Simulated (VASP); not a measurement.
# CeO2 (Fm-3m) in VASP: vibrations by perturbation theory with PBE

Aim: the vibrations by perturbation theory of CeO2 with PBE.

Program: VASP 6.6.1. These are calculated values, not measurements. Logs are shortened: lines on timing, memory, paths and dates and some standing lists are left out, and cuts for length are marked.

## (1) The cell of the first run

Symmetry: Fm-3m, No. 225, cubic system. The conventional cell has a = 5.464 Å, b = 5.464 Å, c = 5.464 Å, α = 90.00°, β = 90.00°, γ = 90.00°. Within 3.1 Å of Ce (site symmetry m-3m) lie 8 O at 2.37 Å. O (site symmetry -43m) has 4 Ce at 2.37 Å and 6 O at 2.73 Å within 3.1 Å.

## (2) Vibrations by perturbation theory, PBE

INCAR

```
SYSTEM = CeO2
PREC = Accurate
ENCUT = 520
EDIFF = 1E-8
ISMEAR = -1
SIGMA = 0.026
LREAL = .False.
LASPH = .True.
NELM = 60
ALGO = Normal
ISIF = 2
LWAVE = .False.
LCHARG = .True.
GGA = PE
IBRION = 8
NSW = 1
```

KPOINTS

```
Automatic mesh
0
Gamma
  10 10 10
  0 0 0
```

POSCAR

```
CeO2
1.0
    0.0000000000      2.7321266272      2.7321266272
    2.7321266272      0.0000000000      2.7321266272
    2.7321266272      2.7321266272      0.0000000000
Ce O
1 2
Direct
    0.0000000000      0.0000000000      0.0000000000
    0.2500000000      0.2500000000      0.2500000000
    0.7500000000      0.7500000000      0.7500000000
```

Potentials or basis: VASP PAW PBE potentials, release 64 (Ce, O).

Started as:

```console
> cat potpaw_PBE.64/Ce/POTCAR potpaw_PBE.64/O/POTCAR > POTCAR
> mpirun -np 1 vasp_std > vasp.out
```

OUTCAR:

```text
SYSTEM = CeO2
   PREC = Accurate
   ENCUT = 520
   EDIFF = 1E-8
   ISMEAR = -1
   LREAL = .False.
   LASPH = .True.
   NELM = 60
   ISIF = 2
   GGA = PE
   IBRION = 8
   NSW = 1

 ion  position               nearest neighbor table
   1  0.000  0.000  0.000-   3 2.37   2 2.37   3 2.37   2 2.37   3 2.37   3 2.37   2 2.37   2 2.37

   2  0.250  0.250  0.250-   1 2.37   1 2.37   1 2.37   1 2.37
   3  0.750  0.750  0.750-   1 2.37   1 2.37   1 2.37   1 2.37

  LATTYP: Found a face centered cubic cell.
 ALAT       =     5.4642532544

  Lattice vectors:

 A1 = (   0.0000000000,   2.7321266272,   2.7321266272)
 A2 = (   2.7321266272,   0.0000000000,   2.7321266272)
 A3 = (   2.7321266272,   2.7321266272,   0.0000000000)

Analysis of symmetry for initial positions (statically):
=====================================================================
 Subroutine PRICEL returns:
 Original cell was already a primitive cell.

 Routine SETGRP: Setting up the symmetry group for a
 face centered cubic supercell.

 Subroutine GETGRP returns: Found 48 space group operations
 (whereof 48 operations were pure point group operations)
 out of a pool of 48 trial point group operations.

The static configuration has the point symmetry O_h .

Analysis of symmetry for dynamics (positions and initial velocities):
=====================================================================
 Subroutine PRICEL returns:
 Original cell was already a primitive cell.

 Routine SETGRP: Setting up the symmetry group for a
 face centered cubic supercell.

 Subroutine GETGRP returns: Found 48 space group operations
 (whereof 48 operations were pure point group operations)
 out of a pool of 48 trial point group operations.

The dynamic configuration has the point symmetry O_h .

 Subroutine INISYM returns: Found 48 space group operations
 (whereof 48 operations are pure point group operations),
 and found     1 'primitive' translations

----------------------------------------------------------------------------------------

                                     Primitive cell

  volume of cell :      40.7880

  direct lattice vectors                    reciprocal lattice vectors
     0.000000000  2.732126627  2.732126627    -0.183007623  0.183007623  0.183007623
     2.732126627  0.000000000  2.732126627     0.183007623 -0.183007623  0.183007623
     2.732126627  2.732126627  0.000000000     0.183007623  0.183007623 -0.183007623

  length of vectors
     3.863810530  3.863810530  3.863810530     0.316978501  0.316978501  0.316978501

  position of ions in fractional coordinates (direct lattice)
     0.000000000  0.000000000  0.000000000
     0.250000000  0.250000000  0.250000000
     0.750000000  0.750000000  0.750000000

  ion indices of the primitive-cell ions
   primitive index   ion index
                 1           1
                 2           2
                 3           3

----------------------------------------------------------------------------------------

 KPOINTS: Automatic mesh

Automatic generation of k-mesh.
 Grid dimensions read from file:
 generate k-points for:   10   10   10

 Generating k-lattice:

  Cartesian coordinates                     Fractional coordinates (reciprocal lattice)
    -0.018300762  0.018300762  0.018300762     0.100000000  0.000000000  0.000000000
     0.018300762 -0.018300762  0.018300762     0.000000000  0.100000000  0.000000000
     0.018300762  0.018300762 -0.018300762     0.000000000  0.000000000  0.100000000

  Length of vectors
     0.031697850  0.031697850  0.031697850

  Shift w.r.t. Gamma in fractional coordinates (k-lattice)
     0.000000000  0.000000000  0.000000000

 Subroutine IBZKPT returns following result:
 ===========================================

 Found     47 irreducible k-points:

[... 37 lines left out ...]
   ISTART =      0    job   : 0-new  1-cont  2-samecut
   ICHARG =      2    charge: 1-file 2-atom 10-const
   ISPIN  =      1    spin polarized calculation?
   LNONCOLLINEAR =      F non collinear calculations
   LSORBIT =      F    spin-orbit coupling
   LASPH  =      T    aspherical Exc in radial PAW
   ENCUT  =  520.0 eV  38.22 Ry    6.18 a.u.   7.18  7.18  7.18*2*pi/ulx,y,z
   NELM   =     60;   NELMIN=  2; NELMDL= -5     # of ELM steps
   EDIFF  = 0.1E-07   stopping-criterion for ELM
   LREAL  =      F    real-space projection
   EDIFFG = 0.1E-06   stopping-criterion for IOM
   NSW    =      1    number of steps for IOM
   IBRION =      8    ionic relax: 0-MD 1-quasi-New 2-CG
   NFREE  =      0    steps in history (QN), initial steepest desc. (CG)
   ISIF   =      2    stress and relaxation
   ISYM   =      2    0-nonsym 1-usesym 2-fastsym
   POTIM  = 0.5000    time-step for ionic-motion
   TEBEG  =    0.0;   TEEND  =   0.0 temperature during run
   PSTRESS=    0.0 pullay stress
   NELECT =      24.0000    total number of electrons
   NUPDOWN=      -1.0000    fix difference up-down
   EMIN   =  10.00;   EMAX   =-10.00  energy-range for DOS
   EFERMI =   0.00;   METHOD = LEGACY
   ISMEAR =    -1;   SIGMA  =   0.03  broadening in eV -4-tet -1-fermi 0-gaus
   EFERMI_NEDOS =   21; number of points for ismear=-14 and -15
   IALGO  =     38    algorithm
   IMIX   =      4    mixing-type and parameters
     AMIX     =   0.40;   BMIX     =  1.00
     AMIX_MAG =   1.60;   BMIX_MAG =  1.00
  volume/ion in A,a.u.               =      13.60        91.75
  Fermi-wavevector in a.u.,A,eV,Ry     =   1.371833  2.592388 25.605136  1.881924
  Thomas-Fermi vector in A             =   2.497494
   LORBIT       =      0    0 simple, 1 ext, 2 COOP (PROOUT), +10 PAW based schemes
   GGA     = PE    functional components
   LHFCALC =     F    Hartree Fock is set to
   AEXX    =    0.0000 exact exchange contribution
   IVDW    =     0    specifies the selected vdW correction
   LEPSILON=     F    determine dielectric tensor
   LRPA    =     F    only Hartree local field effects (RPA)
 non-spin polarized calculation
  energy-cutoff  :      520.00
  volume of cell :       40.79
 maximum number of plane-waves:      1113
 NGX is ok and might be reduce to    30
   NGX = 15   NGY = 15   NGZ = 15

--------------------------------------- Ionic step        1  -------------------------------------------

 number of electron      23.9999992 magnetization

 Free energy of the ion-electron system (eV)
  ---------------------------------------------------
  ext. energy  EPLUGINS =         0.00000000
  ---------------------------------------------------
  free energy    TOTEN  =       -26.23002673 eV

  energy without entropy =      -26.23002673  energy(sigma->0) =      -26.23002673

 E-fermi :   5.6506     XC(G=0): -11.1672

 val. band max:        5.0209399364   @ k =  -0.3000   0.3000   0.0000
 cond. band min:       6.9067038185   @ k =   0.5000   0.0000   0.0000
 fundamental gap:      1.8857638822
 Fermi energy:         5.6505895943

 k-point     1 :       0.0000    0.0000    0.0000
  band No.  band energies     occupation
      1     -27.4319      2.00000
      2     -11.2243      2.00000
      3     -10.2770      2.00000
      4      -9.6100      2.00000
      5      -9.6100      2.00000
      6      -9.6100      2.00000
[... 433 lines left out ...]
      3     -11.2169      2.00000
      4     -10.0359      2.00000
      5      -9.6680      2.00000
      6      -7.1670      2.00000
[... 8 lines left out ...]
     15       7.1582      0.00000
     16       7.2559      0.00000

 [... further k-points ...]
[... 5 lines left out ...]
  --------------------------------------------------------------------------------------
  -------------------------------------------------------------------------------------
  Total       -0.0166963     -0.0166963     -0.0166963      0.0000000     -0.0000000      0.0000000
  in kB       -0.6558416     -0.6558416     -0.6558416      0.0000000     -0.0000000      0.0000000
  external PRESSURE =      -0.6558416 kB  Pullay stress =       0.0000000 kB

 VOLUME and BASIS-vectors are now :
 -----------------------------------------------------------------------------
  energy-cutoff  :      520.00
  volume of cell :       40.79
      direct lattice vectors                 reciprocal lattice vectors
     0.000000000  2.732126627  2.732126627    -0.183007623  0.183007623  0.183007623
     2.732126627  0.000000000  2.732126627     0.183007623 -0.183007623  0.183007623
     2.732126627  2.732126627  0.000000000     0.183007623  0.183007623 -0.183007623

 POSITION                                       TOTAL-FORCE (eV/Angst)
 -----------------------------------------------------------------------------------
      0.00000      0.00000      0.00000        -0.000000      0.000000      0.000000
      1.36606      1.36606      1.36606        -0.000000     -0.000000     -0.000000
      4.09819      4.09819      4.09819         0.000000      0.000000      0.000000
 -----------------------------------------------------------------------------------
    total drift:                                0.000000     -0.000000      0.000000

  FREE ENERGIE OF THE ION-ELECTRON SYSTEM (eV)
  ---------------------------------------------------
  free  energy   TOTEN  =       -26.2300267282 eV

  energy  without entropy=      -26.2300267282  energy(sigma->0) =      -26.23002673

[... ionic steps 2 to 3 ...]

--------------------------------------- Ionic step        4  -------------------------------------------

------------------------ aborting loop because EDIFF is reached ----------------------------------------

[... ionic steps 5 to 6 ...]

--------------------------------------- Ionic step        7  -------------------------------------------

 Free energy of the ion-electron system (eV)
  ---------------------------------------------------
  ---------------------------------------------------
  free energy    TOTEN  =        -0.36943907 eV

  energy without entropy =       -0.36943907

------------------------ aborting loop because EDIFF is reached ----------------------------------------

 INTERNAL STRAIN TENSOR  FOR ION    2  DIRECTION 1   (eV/Angst):
 -----------------------------------------------------------------------------
    -0.00172  0.00000  0.00000
     0.00000 -0.00304 -0.98425
     0.00000 -0.98425 -0.00304

 INTERNAL STRAIN TENSOR FOR ION    3 for displacements in x,y,z  (eV/Angst):
          X           Y           Z          XY          YZ          ZX
  --------------------------------------------------------------------------------
  x     0.00000     0.00000     0.00000     0.00000     0.98425     0.00000
  y     0.00000     0.00000     0.00000     0.00000     0.00000     0.98425
  z     0.00000     0.00000     0.00000     0.98425     0.00000     0.00000

 SECOND DERIVATIVES (NOT SYMMETRIZED)
 ------------------------------------
               1X          1Y          1Z          2X          2Y          2Z          3X          3Y          3Z
  1X    -6.346090    0.000000    0.000000    3.173045    0.000000    0.000000    3.173045    0.000000    0.000000
  1Y     0.000000   -6.346090    0.000000    0.000000    3.173045    0.000000    0.000000    3.173045    0.000000
  1Z     0.000000    0.000000   -6.346090    0.000000    0.000000    3.173045    0.000000    0.000000    3.173045
  2X     3.118379    0.000000    0.000000   -6.669770    0.000000    0.000000    3.551391    0.000000    0.000000
  2Y     0.000000    3.118379    0.000000    0.000000   -6.669770    0.000000    0.000000    3.551391    0.000000
  2Z     0.000000    0.000000    3.118379    0.000000    0.000000   -6.669770    0.000000    0.000000    3.551391
  3X     3.118379    0.000000    0.000000    3.551391    0.000000    0.000000   -6.669770    0.000000    0.000000
  3Y     0.000000    3.118379    0.000000    0.000000    3.551391    0.000000    0.000000   -6.669770    0.000000
  3Z     0.000000    0.000000    3.118379    0.000000    0.000000    3.551391    0.000000    0.000000   -6.669770

 Eigenvectors and eigenvalues of the dynamical matrix
 ----------------------------------------------------

   1 f  =   12.495132 THz    78.509230 2PiTHz  416.792742 cm-1    51.675691 meV
             X         Y         Z           dx          dy          dz
      0.000000  0.000000  0.000000     0.000000   -0.000000    0.000000
      1.366063  1.366063  1.366063    -0.706632    0.025915    0.000000
      4.098190  4.098190  4.098190     0.706632   -0.025915    0.000000
[... 43 lines left out ...]
   9 f/i=    0.026042 THz     0.163626 2PiTHz    0.868666 cm-1     0.107701 meV
             X         Y         Z           dx          dy          dz
      0.000000  0.000000  0.000000    -0.003617    0.008021   -0.900749
      1.366063  1.366063  1.366063    -0.001233    0.002734   -0.307047
      4.098190  4.098190  4.098190    -0.001233    0.002734   -0.307047

--------------------------------------------------------------------------------------------------------

 ELASTIC MODULI CONTR FROM IONIC RELAXATION (kBar)
 Direction    XX          YY          ZZ          XY          YZ          ZX
 --------------------------------------------------------------------------------
 XX           0.0000      0.0000      0.0000      0.0000      0.0000      0.0000
 YY           0.0000      0.0000      0.0000      0.0000      0.0000      0.0000
 ZZ           0.0000      0.0000      0.0000      0.0000      0.0000      0.0000
 XY           0.0000      0.0000      0.0000     -7.4459     -0.0000      0.0000
 YZ           0.0000      0.0000      0.0000     -0.0000     -7.4459     -0.0000
 ZX           0.0000      0.0000      0.0000      0.0000     -0.0000     -7.4459
 --------------------------------------------------------------------------------
```

Wall time 14 min (1 thread of AMD EPYC 7R43 (Zen 3), shared host); peak memory 0.39 GiB.

What came out:

| Item | Value |
| --- | --- |
| Highest phonon frequency at Γ, LO-TO splitting left out | 417 cm⁻¹ |

Phonon frequencies in cm⁻¹ (negative: imaginary):
| q point | frequencies |
| --- | --- |
| (0.000, 0.000, 0.000) | -1 -1 -1 256 256 256 417 417 417 |

Caveat: spin-orbit coupling is left out, which moves the levels of the heavy elements; the run has no spin polarisation.
